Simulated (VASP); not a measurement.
# ScF3 (Pm-3m) in VASP: a series of runs

One crystal, ScF3, is run at these levels: LAK, r2SCAN50; tasks: band structure.

All numbers are computed with VASP 6.6.1; they aren't measurements. Logs are shortened: lines on timing, memory, paths and dates and some standing lists are left out, and cuts for length are marked.

**1. The crystal as given**

Symmetry: Pm-3m, No. 221, cubic system. The conventional cell has a = 4.012 Å, b = 4.012 Å, c = 4.012 Å, α = 90.00°, β = 90.00°, γ = 90.00°. Around Sc (site symmetry m-3m) lie 6 F at 2.01 Å. F (site symmetry 4/mmm) is surrounded by 2 Sc at 2.01 Å.

**2. Band structure, LAK**

The input, INCAR:

```
SYSTEM = ScF3
PREC = Accurate
ENCUT = 520
EDIFF = 1E-7
ISMEAR = -1
SIGMA = 0.05
LREAL = .FALSE.
LASPH = .TRUE.
NELM = 60
ALGO = Normal
ISIF = 2
LWAVE = .FALSE.
LCHARG = .FALSE.
LMAXMIX = 4
METAGGA = LAK
LMIXTAU = .TRUE.
```

The input, KPOINTS:

```
regular mesh
0
G
  7 7 7
  0 0 0
```

The input, POSCAR:

```
ScF3
1.0
    4.0124500000      0.0000000000      0.0000000000
    0.0000000000      4.0124500000      0.0000000000
    0.0000000000      0.0000000000      4.0124500000
Sc F
1 3
Direct
    0.0000000000      0.0000000000      0.0000000000
    0.0000000000      0.0000000000      0.5000000000
    0.0000000000      0.5000000000      0.0000000000
    0.5000000000      0.0000000000      0.0000000000
```

The input, KPOINTS_OPT:

```
path GXMGRX,MR
10
line-mode
reciprocal
 0.0000000000  0.0000000000  0.0000000000  G
 0.0000000000  0.5000000000  0.0000000000  X

 0.0000000000  0.5000000000  0.0000000000  X
 0.5000000000  0.5000000000  0.0000000000  M

 0.5000000000  0.5000000000  0.0000000000  M
 0.0000000000  0.0000000000  0.0000000000  G

 0.0000000000  0.0000000000  0.0000000000  G
 0.5000000000  0.5000000000  0.5000000000  R

 0.5000000000  0.5000000000  0.5000000000  R
 0.0000000000  0.5000000000  0.0000000000  X

 0.5000000000  0.5000000000  0.0000000000  M
 0.5000000000  0.5000000000  0.5000000000  R
```

Potentials or basis: VASP PAW PBE potentials, release 64 (Sc_sv, F).

Started as:

```console
$ cat potpaw_PBE.64/Sc_sv/POTCAR potpaw_PBE.64/F/POTCAR > POTCAR
$ mpirun -np 1 vasp_std > vasp.out
```

OUTCAR:

```text
SYSTEM = ScF3
   PREC = Accurate
   ENCUT = 520
   EDIFF = 1E-7
   ISMEAR = -1
   LREAL = .FALSE.
   LASPH = .TRUE.
   NELM = 60
   ISIF = 2
   METAGGA = LAK

 ion  position               nearest neighbor table
   1  0.000  0.000  0.000-   2 2.01   3 2.01   4 2.01   2 2.01   3 2.01   4 2.01
   2  0.000  0.000  0.500-   1 2.01   1 2.01
   3  0.000  0.500  0.000-   1 2.01   1 2.01
   4  0.500  0.000  0.000-   1 2.01   1 2.01

  LATTYP: Found a simple cubic cell.
 ALAT       =     4.0124500000

  Lattice vectors:

 A1 = (   4.0124500000,   0.0000000000,   0.0000000000)
 A2 = (   0.0000000000,   4.0124500000,   0.0000000000)
 A3 = (   0.0000000000,   0.0000000000,   4.0124500000)

Analysis of symmetry for initial positions (statically):
=====================================================================
 Subroutine PRICEL returns:
 Original cell was already a primitive cell.

 Routine SETGRP: Setting up the symmetry group for a
 simple cubic supercell.

 Subroutine GETGRP returns: Found 48 space group operations
 (whereof 48 operations were pure point group operations)
 out of a pool of 48 trial point group operations.

The static configuration has the point symmetry O_h .

Analysis of symmetry for dynamics (positions and initial velocities):
=====================================================================
 Subroutine PRICEL returns:
 Original cell was already a primitive cell.

 Routine SETGRP: Setting up the symmetry group for a
 simple cubic supercell.

 Subroutine GETGRP returns: Found 48 space group operations
 (whereof 48 operations were pure point group operations)
 out of a pool of 48 trial point group operations.

The dynamic configuration has the point symmetry O_h .

 Subroutine INISYM returns: Found 48 space group operations
 (whereof 48 operations are pure point group operations),
 and found     1 'primitive' translations

----------------------------------------------------------------------------------------

                                     Primitive cell

  volume of cell :      64.5995

  direct lattice vectors                    reciprocal lattice vectors
     4.012450000  0.000000000  0.000000000     0.249224289  0.000000000  0.000000000
     0.000000000  4.012450000  0.000000000     0.000000000  0.249224289  0.000000000
     0.000000000  0.000000000  4.012450000     0.000000000  0.000000000  0.249224289

  length of vectors
     4.012450000  4.012450000  4.012450000     0.249224289  0.249224289  0.249224289

  position of ions in fractional coordinates (direct lattice)
     0.000000000  0.000000000  0.000000000
     0.000000000  0.000000000  0.500000000
     0.000000000  0.500000000  0.000000000
     0.500000000  0.000000000  0.000000000

  ion indices of the primitive-cell ions
   primitive index   ion index
                 1           1
                 2           2
                 3           3
                 4           4

----------------------------------------------------------------------------------------

 KPOINTS: regular mesh

Automatic generation of k-mesh.
 Grid dimensions read from file:
 generate k-points for:    7    7    7

 Generating k-lattice:

  Cartesian coordinates                     Fractional coordinates (reciprocal lattice)
     0.035603470  0.000000000  0.000000000     0.142857143  0.000000000  0.000000000
     0.000000000  0.035603470  0.000000000     0.000000000  0.142857143  0.000000000
     0.000000000  0.000000000  0.035603470     0.000000000  0.000000000  0.142857143

  Length of vectors
     0.035603470  0.035603470  0.035603470

  Shift w.r.t. Gamma in fractional coordinates (k-lattice)
     0.000000000  0.000000000  0.000000000

 Subroutine IBZKPT returns following result:
 ===========================================

 Found     20 irreducible k-points:

 Following reciprocal coordinates:
            Coordinates               Weight
  0.000000  0.000000  0.000000      1.000000
  0.142857  0.000000  0.000000      6.000000
  0.285714  0.000000  0.000000      6.000000
  0.428571  0.000000  0.000000      6.000000
  0.142857  0.142857  0.000000     12.000000
  0.285714  0.142857  0.000000     24.000000
[... 12 lines left out ...]
  0.428571  0.428571  0.285714     24.000000
  0.428571  0.428571  0.428571      8.000000
   k-points           NKPTS =     20   k-points in BZ     NKDIM =     20   number of bands    NBANDS=     20
   number of dos      NEDOS =    301   number of ions     NIONS =      4
   total plane-waves  NPLWV =  27000
   dimension x,y,z NGX =    30 NGY =   30 NGZ =   30
   dimension x,y,z NGXF=    60 NGYF=   60 NGZF=   60
   ions per type =               1   3
   NGX,Y,Z   is equivalent  to a cutoff of  12.43, 12.43, 12.43 a.u.
   NGXF,Y,Z  is equivalent  to a cutoff of  24.86, 24.86, 24.86 a.u.
 SYSTEM =  ScF3
   PREC   = accura    normal or accurate (medium, high low for compatibility)
   ISTART =      0    job   : 0-new  1-cont  2-samecut
   ICHARG =      2    charge: 1-file 2-atom 10-const
   ISPIN  =      1    spin polarized calculation?
   LNONCOLLINEAR =      F non collinear calculations
   LSORBIT =      F    spin-orbit coupling
   LASPH  =      T    aspherical Exc in radial PAW
   ENCUT  =  520.0 eV  38.22 Ry    6.18 a.u.   7.46  7.46  7.46*2*pi/ulx,y,z
   NELM   =     60;   NELMIN=  2; NELMDL= -5     # of ELM steps
   EDIFF  = 0.1E-06   stopping-criterion for ELM
   LREAL  =      F    real-space projection
   EDIFFG = 0.1E-05   stopping-criterion for IOM
   NSW    =      0    number of steps for IOM
   IBRION =     -1    ionic relax: 0-MD 1-quasi-New 2-CG
   NFREE  =      0    steps in history (QN), initial steepest desc. (CG)
   ISIF   =      2    stress and relaxation
   ISYM   =      2    0-nonsym 1-usesym 2-fastsym
   POTIM  = 0.5000    time-step for ionic-motion
   TEBEG  =    0.0;   TEEND  =   0.0 temperature during run
   PSTRESS=    0.0 pullay stress
   NELECT =      32.0000    total number of electrons
   NUPDOWN=      -1.0000    fix difference up-down
   EMIN   =  10.00;   EMAX   =-10.00  energy-range for DOS
   EFERMI =   0.00;   METHOD = LEGACY
   ISMEAR =    -1;   SIGMA  =   0.05  broadening in eV -4-tet -1-fermi 0-gaus
   EFERMI_NEDOS =   21; number of points for ismear=-14 and -15
   IALGO  =     38    algorithm
   IMIX   =      4    mixing-type and parameters
     AMIX     =   0.40;   BMIX     =  1.00
     AMIX_MAG =   1.60;   BMIX_MAG =  1.00
  volume/ion in A,a.u.               =      16.15       108.98
  Fermi-wavevector in a.u.,A,eV,Ry     =   1.295334  2.447827 22.829091  1.677891
  Thomas-Fermi vector in A             =   2.426861
   LORBIT       =      0    0 simple, 1 ext, 2 COOP (PROOUT), +10 PAW based schemes
   METAGGA = LAK    functional components
   LHFCALC =     F    Hartree Fock is set to
   AEXX    =    0.0000 exact exchange contribution
   IVDW    =     0    specifies the selected vdW correction
   LEPSILON=     F    determine dielectric tensor
   LRPA    =     F    only Hartree local field effects (RPA)
 non-spin polarized calculation
  energy-cutoff  :      520.00
  volume of cell :       64.60
 maximum number of plane-waves:      1763
 NGX is ok and might be reduce to    30
   NGX = 15   NGY = 15   NGZ = 15

 number of electron      31.9999964 magnetization

 Free energy of the ion-electron system (eV)
  ---------------------------------------------------
  ext. energy  EPLUGINS =         0.00000000
  ---------------------------------------------------
  free energy    TOTEN  =       -22.31939735 eV

  energy without entropy =      -22.31939735  energy(sigma->0) =      -22.31939735

 E-fermi :  -2.7799     XC(G=0):  -9.0397

 val. band max:       -4.1008436313   @ k =   0.4286   0.4286   0.4286
 cond. band min:       3.1985046530   @ k =   0.0000   0.0000   0.0000
 fundamental gap:      7.2993482843
 Fermi energy:        -2.7799226395

 k-point     1 :       0.0000    0.0000    0.0000
  band No.  band energies     occupation
      1     -52.2466      2.00000
      2     -29.5648      2.00000
      3     -29.5648      2.00000
      4     -29.5648      2.00000
      5     -25.9042      2.00000
      6     -25.6684      2.00000
[... 12 lines left out ...]
     19       3.1985      0.00000
     20       3.9681      0.00000

 k-point     2 :       0.1429    0.0000    0.0000
  band No.  band energies     occupation
      1     -52.2456      2.00000
      2     -29.6892      2.00000
      3     -29.5640      2.00000
      4     -29.5640      2.00000
      5     -25.8570      2.00000
      6     -25.6674      2.00000
[... 12 lines left out ...]
     19       3.3642      0.00000
     20       4.2450      0.00000

 k-point     3 :       0.2857    0.0000    0.0000
  band No.  band energies     occupation
      1     -52.2434      2.00000
      2     -29.9346      2.00000
      3     -29.5623      2.00000
      4     -29.5623      2.00000
      5     -25.8295      2.00000
      6     -25.6653      2.00000
[... 12 lines left out ...]
     19       3.7369      0.00000
     20       4.9511      0.00000

 k-point     4 :       0.4286    0.0000    0.0000
  band No.  band energies     occupation
      1     -52.2415      2.00000
      2     -30.1067      2.00000
      3     -29.5608      2.00000
      4     -29.5608      2.00000
      5     -25.8214      2.00000
      6     -25.6637      2.00000
[... 337 lines left out ...]
 k-point    19 :       0.4286    0.4286    0.2857
  band No.  band energies     occupation
      1     -52.2332      2.00000
      2     -30.0988      2.00000
      3     -30.0982      2.00000
      4     -29.9252      2.00000
      5     -25.1114      2.00000
      6     -24.7925      2.00000
[... 12 lines left out ...]
     19       4.7171      0.00000
     20       6.9202      0.00000

 k-point    20 :       0.4286    0.4286    0.4286
  band No.  band energies     occupation
      1     -52.2314      2.00000
      2     -30.0973      2.00000
      3     -30.0964      2.00000
      4     -30.0964      2.00000
      5     -24.7956      2.00000
      6     -24.7840      2.00000
[... 12 lines left out ...]
     19       4.7424      0.00000
     20       7.6142      0.00000

------------------------ aborting loop because EDIFF is reached ----------------------------------------

  FORCE on cell =-STRESS in cart. coord.  units (eV):
  Direction    XX          YY          ZZ          XY          YZ          ZX
  --------------------------------------------------------------------------------------
  -------------------------------------------------------------------------------------
  Total        1.3582215      1.3582215      1.3582215      0.0000000      0.0000000     -0.0000000
  in kB       33.6862198     33.6862198     33.6862198      0.0000000      0.0000000     -0.0000000
  external PRESSURE =      33.6862198 kB  Pullay stress =       0.0000000 kB

 VOLUME and BASIS-vectors are now :
 -----------------------------------------------------------------------------
  energy-cutoff  :      520.00
  volume of cell :       64.60
      direct lattice vectors                 reciprocal lattice vectors
     4.012450000  0.000000000  0.000000000     0.249224289  0.000000000  0.000000000
     0.000000000  4.012450000  0.000000000     0.000000000  0.249224289  0.000000000
     0.000000000  0.000000000  4.012450000     0.000000000  0.000000000  0.249224289

 POSITION                                       TOTAL-FORCE (eV/Angst)
 -----------------------------------------------------------------------------------
      0.00000      0.00000      0.00000         0.000000      0.000000      0.000000
      0.00000      0.00000      2.00623         0.000000      0.000000      0.000000
      0.00000      2.00623      0.00000         0.000000      0.000000      0.000000
      2.00623      0.00000      0.00000         0.000000      0.000000      0.000000
 -----------------------------------------------------------------------------------
    total drift:                               -0.000000      0.000000      0.000000

  FREE ENERGIE OF THE ION-ELECTRON SYSTEM (eV)
  ---------------------------------------------------
  free  energy   TOTEN  =       -22.3193973462 eV

  energy  without entropy=      -22.3193973462  energy(sigma->0) =      -22.31939735
```

It took 3.5 min on 1 thread of AMD EPYC 9R45 (Zen 5), shared host; peak memory 0.15 GiB.

What came out:

- Free energy: -22.3194 eV
- Pressure: 3.4 GPa
- Band gap on the k mesh: 7.30 eV, indirect (least direct gap 7.81 eV)
- Band gap along the path: 7.27 eV, indirect (least direct gap 7.81 eV)

Levels at the corners of the path, in eV from the valence-band top:
```
point  band 12  band 13  band 14  band 15  band 16  band 17  band 18  band 19  band 20
    Γ    -0.59    -0.59    -0.54    -0.54    -0.54     7.27     7.27     7.27     8.04
    X    -1.13    -1.13    -0.72    -0.55    -0.55     7.31     8.15     8.15     9.01
    X    -1.13    -1.13    -0.72    -0.55    -0.55     7.31     8.15     8.15     9.01
    M    -1.11    -1.11    -0.96    -0.96    -0.01     8.20     8.20     8.82     9.68
    M    -1.11    -1.11    -0.96    -0.96    -0.01     8.20     8.20     8.82     9.68
    Γ    -0.59    -0.59    -0.54    -0.54    -0.54     7.27     7.27     7.27     8.04
    Γ    -0.59    -0.59    -0.54    -0.54    -0.54     7.27     7.27     7.27     8.04
    R    -2.25    -2.25     0.00     0.00     0.00     8.89     8.89     8.89    11.72
    R    -2.25    -2.25     0.00     0.00     0.00     8.89     8.89     8.89    11.72
    X    -1.13    -1.13    -0.72    -0.55    -0.55     7.31     8.15     8.15     9.01
    M    -1.11    -1.11    -0.96    -0.96    -0.01     8.20     8.20     8.82     9.68
    R    -2.25    -2.25     0.00     0.00     0.00     8.89     8.89     8.89    11.78
```

Caveat: the PAW data sets were made with another functional, which shifts forces and pressure a little.

**3. Band structure, r2SCAN50**

POSCAR is that of step 2.

The input, INCAR.step1:

```
PREC = Accurate ; ENCUT = 520
EDIFF = 1E-5 ; ISMEAR = -1
SIGMA = 0.05 ; LREAL = F
LASPH = T ; NELM = 80
ALGO = Normal ; ISIF = 2
LWAVE = T ; LCHARG = F
LMAXMIX = 4 ; GGA = PE
```

The input, INCAR.step2:

```
PREC = Accurate ; ENCUT = 520
EDIFF = 1E-6 ; ISMEAR = -1
SIGMA = 0.05 ; LREAL = F
LASPH = T ; NELM = 80
ALGO = Normal ; ISIF = 2
LWAVE = F ; LCHARG = F
LMAXMIX = 4 ; METAGGA = R2SCAN
LHFCALC = T ; AEXX = 0.5
LMIXTAU = T ; PRECFOCK = Fast
HFRCUT = -1 ; ISTART = 1
```

The input, KPOINTS:

```
regular mesh
0
Gamma
  4 4 4
```

KPOINTS_OPT is that of step 2.

Potentials or basis: VASP PAW PBE potentials, release 64 (Sc_sv, F).

Started as:

```console
$ cat potpaw_PBE.64/Sc_sv/POTCAR potpaw_PBE.64/F/POTCAR > POTCAR
$ cp INCAR.step1 INCAR
$ mpirun -np 1 vasp_std > vasp.out
$ cp INCAR.step2 INCAR
$ mpirun -np 1 vasp_std > vasp.out
```

It took 24 min on 1 thread of AMD EPYC 9R45 (Zen 5), shared host; peak memory 0.17 GiB.

Results (log left out):

```
Free energy             : -49.6715 eV
Pressure                : 0.4 GPa
Band gap on the k mesh  : 13.48 eV, indirect (least direct gap 13.97 eV)
Band gap along the path : 13.48 eV, indirect (least direct gap 13.97 eV)
```

Levels at the corners of the path, in eV from the valence-band top:
```tsv
point	band 13	band 14	band 15	band 16	band 17	band 18	band 19	band 20
Γ	-0.65	-0.49	-0.49	-0.49	13.48	13.48	13.48	13.73
X	-1.18	-0.77	-0.54	-0.54	13.54	14.49	14.49	15.39
X	-1.18	-0.77	-0.54	-0.54	13.54	14.49	14.50	15.39
M	-1.17	-1.02	-1.02	-0.01	14.55	14.55	15.24	16.08
M	-1.17	-1.02	-1.02	-0.01	14.55	14.55	15.24	16.08
Γ	-0.65	-0.49	-0.49	-0.49	13.48	13.48	13.49	13.75
Γ	-0.65	-0.49	-0.49	-0.49	13.48	13.48	13.50	13.74
R	-2.38	0.00	0.00	0.00	15.38	15.38	15.38	17.44
R	-2.38	0.00	0.00	0.00	15.38	15.38	15.38	17.43
X	-1.18	-0.77	-0.54	-0.54	13.54	14.49	14.49	15.50
M	-1.17	-1.02	-1.02	-0.01	14.55	14.55	15.24	16.08
R	-2.38	0.00	0.00	0.00	15.38	15.38	15.38	17.44
```

Caveat: the PAW data sets were made with another functional, which shifts forces and pressure a little.

**4. For comparison**

An earlier run on the cell as given: functional PBEsol; potentials or basis VASP PAW PBE potentials, release 64 (Sc_sv, F); cutoff 520 eV; k mesh 7 × 7 × 7; occupations fermi-dirac, width 0.05 eV; no spin polarisation.

- Pressure: 1.0 GPa
- Band gap on the k mesh: 6.30 eV, indirect (least direct gap 6.79 eV)

**5. Summary**

| task | level | k mesh | grid for exact exchange (PRECFOCK) | exchange at q = 0 | ladder | gap on the mesh (eV) | pressure (GPa) |
| --- | --- | --- | --- | --- | --- | --- | --- |
| band structure | LAK | 7 × 7 × 7 | - | - | - | 7.30 | 3.4 |
| band structure | r2SCAN50 | 4 × 4 × 4 | Fast | truncated | - | 13.48 | 0.4 |
| single point | PBEsol | 7 × 7 × 7 | - | - | free | 6.30 | 1.0 |

Alike in all rows: potentials or basis VASP PAW PBE potentials, release 64 (Sc_sv, F); no spin polarisation; cell as given; cutoff (eV) 520; smearing fermi-dirac 0.05 eV.

On the cell as given the gap runs from 6.30 eV (PBEsol) to 13.48 eV (r2SCAN50); the meshes differ, which moves gaps too. The pressure there spans 0.4 GPa (r2SCAN50) to 3.4 GPa (LAK); a positive pressure means that this level wants a larger cell, a negative one a smaller.

Caveats: the PAW data sets were made with another functional, which shifts forces and pressure a little; an odd mesh through Γ misses points on the zone boundary, where band edges often lie (some runs).

Total energies depend on the potentials used, so only differences within one code and one set of settings carry meaning.
